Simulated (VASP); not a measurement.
Runs of VASP 6.6.1 on SiAu3. Symmetry: Fm-3m, No. 225, cubic system. The conventional cell has a = 6.571 Å, b = 6.571 Å, c = 6.571 Å, α = 90.00°, β = 90.00°, γ = 90.00°. Around Au (site symmetry m-3m) lie 8 Au at 2.85 Å. Au (site symmetry -43m) has 4 Si at 2.85 Å and 4 Au at 2.85 Å as nearest neighbours. Si (site symmetry m-3m) has 8 Au at 2.85 Å as nearest neighbours. The cell comes from a database or a generator and needn't be the stable form of this composition.

```tsv
task	level	potentials or basis	U	cell	cutoff (eV)	smearing	LDAUTYPE	hund's J	gap on the mesh (eV)	pressure (GPa)	largest force (eV/Å)
single point	PBEsol	VASP PAW PBE potentials, release 64 (Au, Si)	-	as given	520	gaussian 0.05 eV	-	-	none	-7.8	-
electrostatic potential	TPSS	VASP PAW PBE potentials, release 64 (Au, Si)	-	cell strained at random at fixed volume	520	methfessel-paxton 0.2 eV	-	-	none	-4.2	0.33
band structure	revTPSS+D3	VASP PAW PBE potentials, release 64 (Au, Si)	-	atoms moved at random, drawn with an rms of 0.02 Å	520	gaussian 0.1 eV	-	-	-	-11.4	0.09
relaxation of the atoms	PBEsol+rVV10+U	VASP PAW PBE potentials, release 64 (Au_GW, Si_GW)	Au d U = 2 eV, J = 0.9 eV	atoms relaxed from: atoms moved at random, drawn with an rms of 0.02 Å	550	methfessel-paxton 0.2 eV	1	0.9	none	-9.6	0.01
single point	PBE	VASP PAW PBE potentials, release 64 (Au, Si)	-	atoms moved at random, drawn with an rms of 0.05 Å	520	fermi-dirac 0.05 eV	-	-	none	-0.9	0.46
single point	PBE	VASP PAW PBE potentials, release 64 (Au, Si)	-	as given	520	fermi-dirac 0.05 eV	-	-	none	(a)	-
```

Alike in all rows: no spin polarisation; k mesh 7 × 7 × 7.

Task: Fill in the values left out.

Result: (a) -1.3.

Caveats: the PAW data sets were made with another functional, which shifts forces and pressure a little (some runs); pairwise dispersion overbinds metals, which lowers pressure and volume (some runs); spin-orbit coupling is left out, which moves the levels of the heavy elements (some runs); U without spin polarisation on a metal has little footing (some runs); the U is typed as a test and isn't derived for this compound (some runs).

A k mesh can miss the band edges, and the runs leave out spin-orbit coupling on Au.

A gap of «none» marks a metal or a gap under the smearing width.

Cost: 6 timed runs behind this (inputs of 4 atoms) took 20 s to 18 min of wall time each (median 6 min), on one MPI rank of Intel Xeon 6975P-C (Granite Rapids) or Intel Xeon Platinum 8375C (Ice Lake). Among them: PBEsol single point, 20 s; PBE single point (2 runs), 34 s to 4 min each; revTPSS+D3 band structure, 13 min. The times give a sense of scale, and aren't a controlled comparison. The hosts were shared with other jobs, which can slow a run.
